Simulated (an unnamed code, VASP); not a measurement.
# Cross-check of ZrSe2 between VASP and the unnamed code

One calculation is typed for both programs; each brings its own data sets. How far apart do they land? Of the first pair: The structure shown is the start of the unnamed-code relaxation below; VASP solves that cell, so the two are compared at the walk's first step.

Method: plane waves, with VASP 6.6.1 beside it; PBE with D3(BJ), in the unnamed code.

## (1) The starting structure

The cell holds 3 atoms: 2 Se and 1 Zr. Cell: a = 3.798 Å, b = 3.798 Å, c = 18.096 Å, α = 90.0°, β = 90.0°, γ = 120.0°. It derives from ZrSe2. As first built, before any earlier steps moved the atoms or strained the cell (in the runner's words): kind sheets cut from a layered crystal; sheets 1. Vacuum lies along c.

## (2) the unnamed code: relaxation, PBE with D3(BJ)

The unnamed code runs on its default PAW (the set named soft_2) files.

The two programs are compared at the cell with which this relaxation starts, whose forces are those of its first step.

File input.yaml:

```yaml
crystal:
  lattice:
    - [3.798, 0.0, 0.0]
    - [-1.899, 3.289164484, 0.0]
    - [0.0, 0.0, 18.096]
  atoms:
    - { symbol: Se, position: [0.333333333, 0.666666667, 0.585543767] }
    - { symbol: Zr, position: [0.0, 0.0, 0.5] }
    - { symbol: Se, position: [0.666666667, 0.333333333, 0.414456233] }
kpoints:
  mp_grid: { grid: [6, 6, 1] }
scf:
  occupations: { method: fermi_dirac, width: 0.02 }
  n_extra_bands: 8
hamiltonian:
  xc: pbe
  pseudopotentials: { kind: paw }
  dispersion: d3bj
output:
  forces: true
  write_potential: true
  volumetric_format: []
relax:
  f_tol: 0.03
  max_steps: 45
  cell: { fix: [c, alpha, beta] }
```

Command:

```
$ dft run input.yaml --threads 4 --pin off --max-ram 12288MiB --backend cpu --events-out ev --progress --plain --runs-dir out
```

Numbers of over 12 decimals in the logs are rounded to 6 here.

Log:

```text
scf.n_extra_bands = 8 over 22 filled bands (N_el = 44.0): the run solves 30 bands
Engine: dft, x86_64-unknown-linux-gnu
Pseudopotentials: kind: paw
Pseudopotential: Se, paw, valence charge 16, recommended cutoff 420 eV (normal), Se.paw
Pseudopotential: Zr, paw, valence charge 12, recommended cutoff 420 eV (normal), Zr.paw
Functional definition: PBE
  parameter kappa = 0.804
  parameter beta = 0.066725
  exchange = pbe_x(kappa = kappa, mu = beta*pi^2/3)
  correlation = pbe_c(beta = beta)
Crystal: 3 atoms, lattice volume = 226.060 Å³
Basis set: ecut = 420 eV, 4417 PW (Γ), exchange–correlation on 54×54×250 points (8 copies of the dense FFT grid, shifted against one another)
Bands: 30, of which v1, the nominal top of the filled ones, is band 22 counted from 1 (21 counted from 0)
Symmetry: 12 space group operations
Space group: P-3m1 (ITA 164), of the structure as read, at distance tolerance 6.1e-5 Å
k-points: 7 of 36
Non-local potential: Se, projectors of the file, l = 0: 2, l = 1: 2, l = 2: 3, l = 3: 1
Non-local potential: Zr, projectors of the file, l = 0: 3, l = 1: 2, l = 2: 2, l = 3: 2
PAW form: soft (Blöchl's): semilocal exchange-correlation on the pseudo side does not see the compensation charge
PAW one-centre angular grid: Se, 590 points (default); XC on 64 Gauss nodes
PAW one-centre angular grid: Zr, 590 points (default); XC on 64 Gauss nodes
Initial density: superposition of atomic densities (neutral atoms: chi_scale 0, normalization atom), corrected by the library's trained network
Initial wavefunctions: pseudopotential atomic-orbital guess
Functional: x = pbe(κ = 0.804, μ = 0.219515), c = pbe(β = 0.066725)
SCF iter   1: F=—  HF=-15126.840786 eV  |F-HF|=—  |Δ(HF+E_count)|=         —  Δρ=7.20e-4  dr2=2.14e-3  ethr=1.77e-3  ⟨swp⟩=7.3  Hψ=967  notcnv=0
preconditioner: auto → Resta (q_TF=auto, 2.077 Å⁻¹)  ε∞=2.2  [insulator: Δε(μ)=0.582 eV  Ē_g=9.186 eV  σ=0.020 eV  W_gap=1.00  n_scr=40 (ndim 8)  ℏωp=9.9 eV  f_vac=0.648  D(μ)=0.00/eV (n_scr^D=0)  ε∞_Penn≈2.2  vacuum switching on, ρ_ref=6.1e-3 e/Å³]
SCF iter   2: F=—  HF=-15126.840533 eV  |F-HF|=—  |Δ(HF+E_count)|=   2.53e-4  Δρ=4.72e-4  dr2=6.76e-4  ethr=4.85e-6  ⟨swp⟩=2.7  Hψ=457  notcnv=0  defer=18
SCF iter   3: F=—  HF=-15126.840744 eV  |F-HF|=—  |Δ(HF+E_count)|=   2.11e-4  Δρ=2.34e-4  dr2=1.22e-4  ethr=1.54e-6  ⟨swp⟩=2.0  Hψ=267  notcnv=0  defer=18
SCF iter   4: F=—  HF=-15126.841024 eV  |F-HF|=—  |Δ(HF+E_count)|=   2.79e-4  Δρ=9.46e-5  dr2=2.58e-5  ethr=2.77e-7  ⟨swp⟩=2.3  Hψ=266  notcnv=0  defer=18
SCF iter   5: F=—  HF=-15126.841067 eV  |F-HF|=—  |Δ(HF+E_count)|=   4.31e-5  Δρ=2.21e-5  dr2=2.75e-6  ethr=5.86e-8  ⟨swp⟩=2.3  Hψ=274  notcnv=0  defer=18
SCF iter   6: F=-15126.841069 eV  HF=-15126.841069 eV  |F-HF|=1.77e-8  |Δ(HF+E_count)|=   2.35e-6  Δρ=3.75e-6  dr2=8.58e-8  ethr=2.27e-10  ⟨swp⟩=9.1  Hψ=1432  notcnv=0
SCF 1 converged in 6 iterations: F = -15126.841069 eV  dr2 = 8.58e-8
  greatest PAW one-centre occupation: 1.000 electrons in one spin orbital (limit 2), on the Se atom at site 2 (counted from 0), in its partial waves of l = 2
relax step   1: F+E_penalty+E_count = -15126.84106900 eV  Δ(F+E_penalty+E_count) = +0.000e0 eV  max|allowed force component| = 2.487e-1 eV/Å  Δτ_max = 0.0000 Å  P = +0.115 GPa  Ω = 226.060 Å³  fix = [c, alpha, beta]  reactions: c +0.539 GPa  (6 SCF iters, dr2 threshold 1.00e-7 eV, accepted)
[...]
relax step   3: F+E_penalty+E_count = -15126.85233979 eV  Δ(F+E_penalty+E_count) = -1.127e-2 eV  max|allowed force component| = 1.206e-2 eV/Å  Δτ_max = 0.0382 Å  P = -0.078 GPa  Ω = 222.800 Å³  energy of the carried Pulay correction = +1.128e-4 eV  fix = [c, alpha, beta]  reactions: c -0.034 GPa  (9 SCF iters, accepted)
[...]
relax step   4: F+E_penalty+E_count = -15126.85259250 eV  Δ(F+E_penalty+E_count) = -2.527e-4 eV  max|allowed force component| = 7.501e-3 eV/Å  Δτ_max = 0.0022 Å  P = -0.024 GPa  Ω = 222.102 Å³  energy of the carried Pulay correction = +1.372e-4 eV  fix = [c, alpha, beta]  reactions: c -0.024 GPa  (5 SCF iters, dr2 threshold 2.52e-8 eV, accepted)
[...]
relax step   5: F+E_penalty+E_count = -15126.85245873 eV  Δ(F+E_penalty+E_count) = +1.338e-4 eV  max|allowed force component| = 7.412e-3 eV/Å  Δτ_max = 0.0000 Å  P = -0.024 GPa  Ω = 222.102 Å³  fix = [c, alpha, beta]  reactions: c -0.024 GPa  stress off target by 2.39e-2 GPa on what of the cell is left free  SCF on the basis re-selected at this cell (its energy is not comparable with the rows above)  (5 SCF iters)
basis re-selected at this cell: Δ(F+E_penalty+E_count) = +1.338e-4 eV, ΔP = -0.000 GPa vs the last step (what re-selecting the basis moved, of the pressure what is left beyond the Pulay correction that the steps carried, after the strain that the cell walked since its last selection, with what the two solves' SCF thresholds leave and, on support functions, any second-order correction that the steps lacked; it is no m [...]
SCF converged after 5 iterations
Free energy (F): -15126.852459 eV
Harris-Foulkes:  -15126.852459 eV  (|F-HF|=1.20e-10)
Internal energy: -15126.852456 eV  (E = F + TS)
E sigma→0 (E₀):  -15126.852457 eV
Entropy (-TS):   -0.000003 eV (-0.001 meV/atom)
Fermi energy:    -0.390619 eV
--- Per-component energies (eV) ---
  E_band       = -1304.433422
  E_kinetic    = 570.139680
  E_local      = -28135.817217  (includes V_loc(G=0)·N_el)
  E_nonlocal   = -1114.228498
  E_hartree    = 13702.054063
  E_xc         = -371.065189
  E_vxc        = -388.437870  (∫ρ·V_xc dr)
  E_paw        = -6775.200032  (= ΣΔE_a)
  E_vpaw       = 359.803706  (= ΣTr[D̂ρ^β])
  E_aug_tail   = -0.001169  (compensation charges beyond the density's cutoff)
  E_ewald      = 6998.082949
  E_disp       = -0.817043  (pairwise vdW)
  E_smearing   = -0.000003  (= −TS)
  E_closure    = 0.000000  (closes the sum)
  Σ components = -15126.852459   (vs F -15126.852459, Δ=0.00e0)
--- Forces (eV/Å), atoms counted from 1 ---
  atom   1  Se     0.00000000    -0.00000000    -0.00741190
  atom   2  Zr    -0.00000000    -0.00000000     0.00000000
  atom   3  Se     0.00000000     0.00000000     0.00741190
  max |Σ_I F_I| component: 2.37e-30 eV/Å
--- Stress (GPa, compression-positive) ---
       -0.023940      -0.000000      -0.000000
       -0.000000      -0.023940      -0.000000
       -0.000000      -0.000000      -0.023966
  P = ⅓ Tr σ = -0.0239 GPa (-0.239 kbar)
--- Band table (eV; the first three rows and the last of 7) ---
  k-point 0: bands = [... 18 lower, -3.1039, -1.8003, -0.5875, -0.5875, 0.5045, 0.5045, 1.0493, 3.8932, ... 4 higher]
  k-point 1: bands = [... 18 lower, -2.9913, -2.2199, -1.3642, -1.2664, 0.4488, 1.2614, 1.5481, 3.0013, ... 4 higher]
  k-point 2: bands = [... 18 lower, -3.3447, -2.9641, -1.8041, -1.6657, -0.0012, 1.8488, 2.1036, 3.6708, ... 4 higher]
  k-point 6: bands = [... 18 lower, -4.0687, -2.7659, -2.7659, -2.6209, 1.2842, 1.8207, 1.8207, 3.8238, ... 4 higher]
--- Relaxed structure (4 steps of the walk, 3 accepted, 1 SCFs on fresh bases) ---
  F+E_penalty+E_count = -15126.85245873 eV   max|allowed force component| = 7.412e-3 eV/Å   (the final SCF, on the basis selected at the relaxed cell)
  cell:  # Å, volume = 222.1020 Å³
    - [3.764607, 0.0, 0]
    - [-1.882304, 3.260245, 0]
    - [0, 0, 18.096]
  atoms:
    - { symbol: Se, position: [0.333333, 0.666667, 0.587776] }
    - { symbol: Zr, position: [0, 0, 0.5] }
    - { symbol: Se, position: [0.666667, 0.333333, 0.412224] }
```

It took 3.4 s on 4 threads of Intel Xeon Platinum 8488C (Sapphire Rapids), shared host; peak memory 0.62 GiB.

The column dr2 measures how far the density is from self-consistency, as an energy; F and HF (Harris–Foulkes) agree once it is small.

## (3) VASP: single point, PBE with D3(BJ), start cell, pair 1

The same cell, functional, mesh and smearing now go to VASP, with its own data sets.

Lines of VASP's logs that name or quote its potential files are left out.

File INCAR:

```
SYSTEM = ZrSe2
PREC = Accurate
ENCUT = 400
EDIFF = 1E-06
NELM = 120
ISMEAR = -1
SIGMA = 0.02
LREAL = .FALSE.
ALGO = Normal
GGA = PE
IVDW = 12
NBANDS = 18
LASPH = .TRUE.
LORBIT = 11
LWAVE = .FALSE.
LCHARG = .FALSE.
ISIF = 2
GGA_COMPAT = .FALSE.
EFERMI = MIDGAP
```

File POSCAR:

```
ZrSe2
1.0
    3.7980000000      0.0000000000      0.0000000000
   -1.8990000000      3.2891640000      0.0000000000
    0.0000000000      0.0000000000     18.0960000000
Se Zr
2 1
Direct
    0.3333333333      0.6666666667      0.5855437666
    0.6666666667      0.3333333333      0.4144562334
    0.0000000000      0.0000000000      0.5000000000
```

File KPOINTS:

```
Automatic mesh
0
Gamma
6 6 1
0 0 0
```

PAW data sets: Se and Zr_sv (PBE family, release 64).

Command:

```
$ mpirun -np 1 vasp_std
```

Log:

```text
[banner, memory and clock lines left out]
running    1 mpi-ranks, on    1 nodes
 distrk:  each k-point on    1 cores,    1 groups
 distr:  one band on    1 cores,    1 groups

 POSCAR found type information on POSCAR SeZr
 POSCAR found :  2 types and       3 ions
 LDA part: xc-table for (Slater+PW92), standard interpolation
 POSCAR, INCAR and KPOINTS ok, starting setup
 FFT: planning ... GRIDC
 FFT: planning ... GRID_SOFT
 FFT: planning ... GRID
 WAVECAR not read
 entering main loop
       N       E                     dE             d eps       ncg     rms          rms(c)
DAV:   1     0.170293869634E+03    0.17029E+03   -0.93271E+03   300   0.853E+02
DAV:   2    -0.263451359068E+01   -0.17293E+03   -0.16910E+03   330   0.221E+02
DAV:   3    -0.207141386635E+02   -0.18080E+02   -0.18029E+02   440   0.669E+01
DAV:   4    -0.212096570780E+02   -0.49552E+00   -0.49337E+00   374   0.105E+01
DAV:   5    -0.212398839554E+02   -0.30227E-01   -0.30219E-01   390   0.175E+00    0.132E+01
DAV:   6    -0.196220962238E+02    0.16178E+01   -0.56169E+00   278   0.128E+01    0.529E+00
DAV:   7    -0.195651994543E+02    0.56897E-01   -0.51931E-01   380   0.388E+00    0.216E+00
DAV:   8    -0.195642320940E+02    0.96736E-03   -0.78224E-02   338   0.159E+00    0.460E-01
DAV:   9    -0.195632615370E+02    0.97056E-03   -0.72889E-03   342   0.596E-01    0.199E-01
DAV:  10    -0.195625114614E+02    0.75008E-03   -0.12781E-03   402   0.238E-01    0.835E-02
DAV:  11    -0.195623986301E+02    0.11283E-03   -0.72015E-05   358   0.511E-02    0.286E-02
DAV:  12    -0.195622530521E+02    0.14558E-03   -0.38066E-04   350   0.747E-02    0.251E-02
DAV:  13    -0.195624245517E+02   -0.17150E-03   -0.39873E-05   340   0.285E-02    0.955E-03
DAV:  14    -0.195624594294E+02   -0.34878E-04   -0.30787E-05   324   0.184E-02    0.104E-02
DAV:  15    -0.195625022249E+02   -0.42795E-04   -0.22620E-05   328   0.132E-02    0.546E-03
DAV:  16    -0.195625277325E+02   -0.25508E-04   -0.98776E-07   278   0.454E-03    0.318E-03
DAV:  17    -0.195625812178E+02   -0.53485E-04   -0.33798E-06   284   0.494E-03    0.100E-03
DAV:  18    -0.195626069519E+02   -0.25734E-04   -0.19641E-06   284   0.345E-03    0.520E-04
DAV:  19    -0.195626133192E+02   -0.63672E-05   -0.37755E-07   260   0.166E-03    0.497E-04
DAV:  20    -0.195626150517E+02   -0.17325E-05   -0.92769E-08   230   0.788E-04    0.822E-05
DAV:  21    -0.195626155647E+02   -0.51307E-06   -0.28435E-08   218   0.382E-04
   1 F= -.20370975E+02 E0= -.20370975E+02  d E =-.458099E-07
```

[end of part 1 of 2]

[Lines on the potential files, build, host, timing and source positions are cut from VASP's logs without a mark.]

[Logs are printed without paths, hosts, clocks, repeated set-up lines and the standing remarks that a program may print on its own settings, such as how far it seeks lower states.]

[Hosts, paths, dates, database ids (printed as entryN), source tags and the programs' standing remarks are cut or masked in the printed files.]

[VASP runs that did not converge can be left out without a line of their own.]
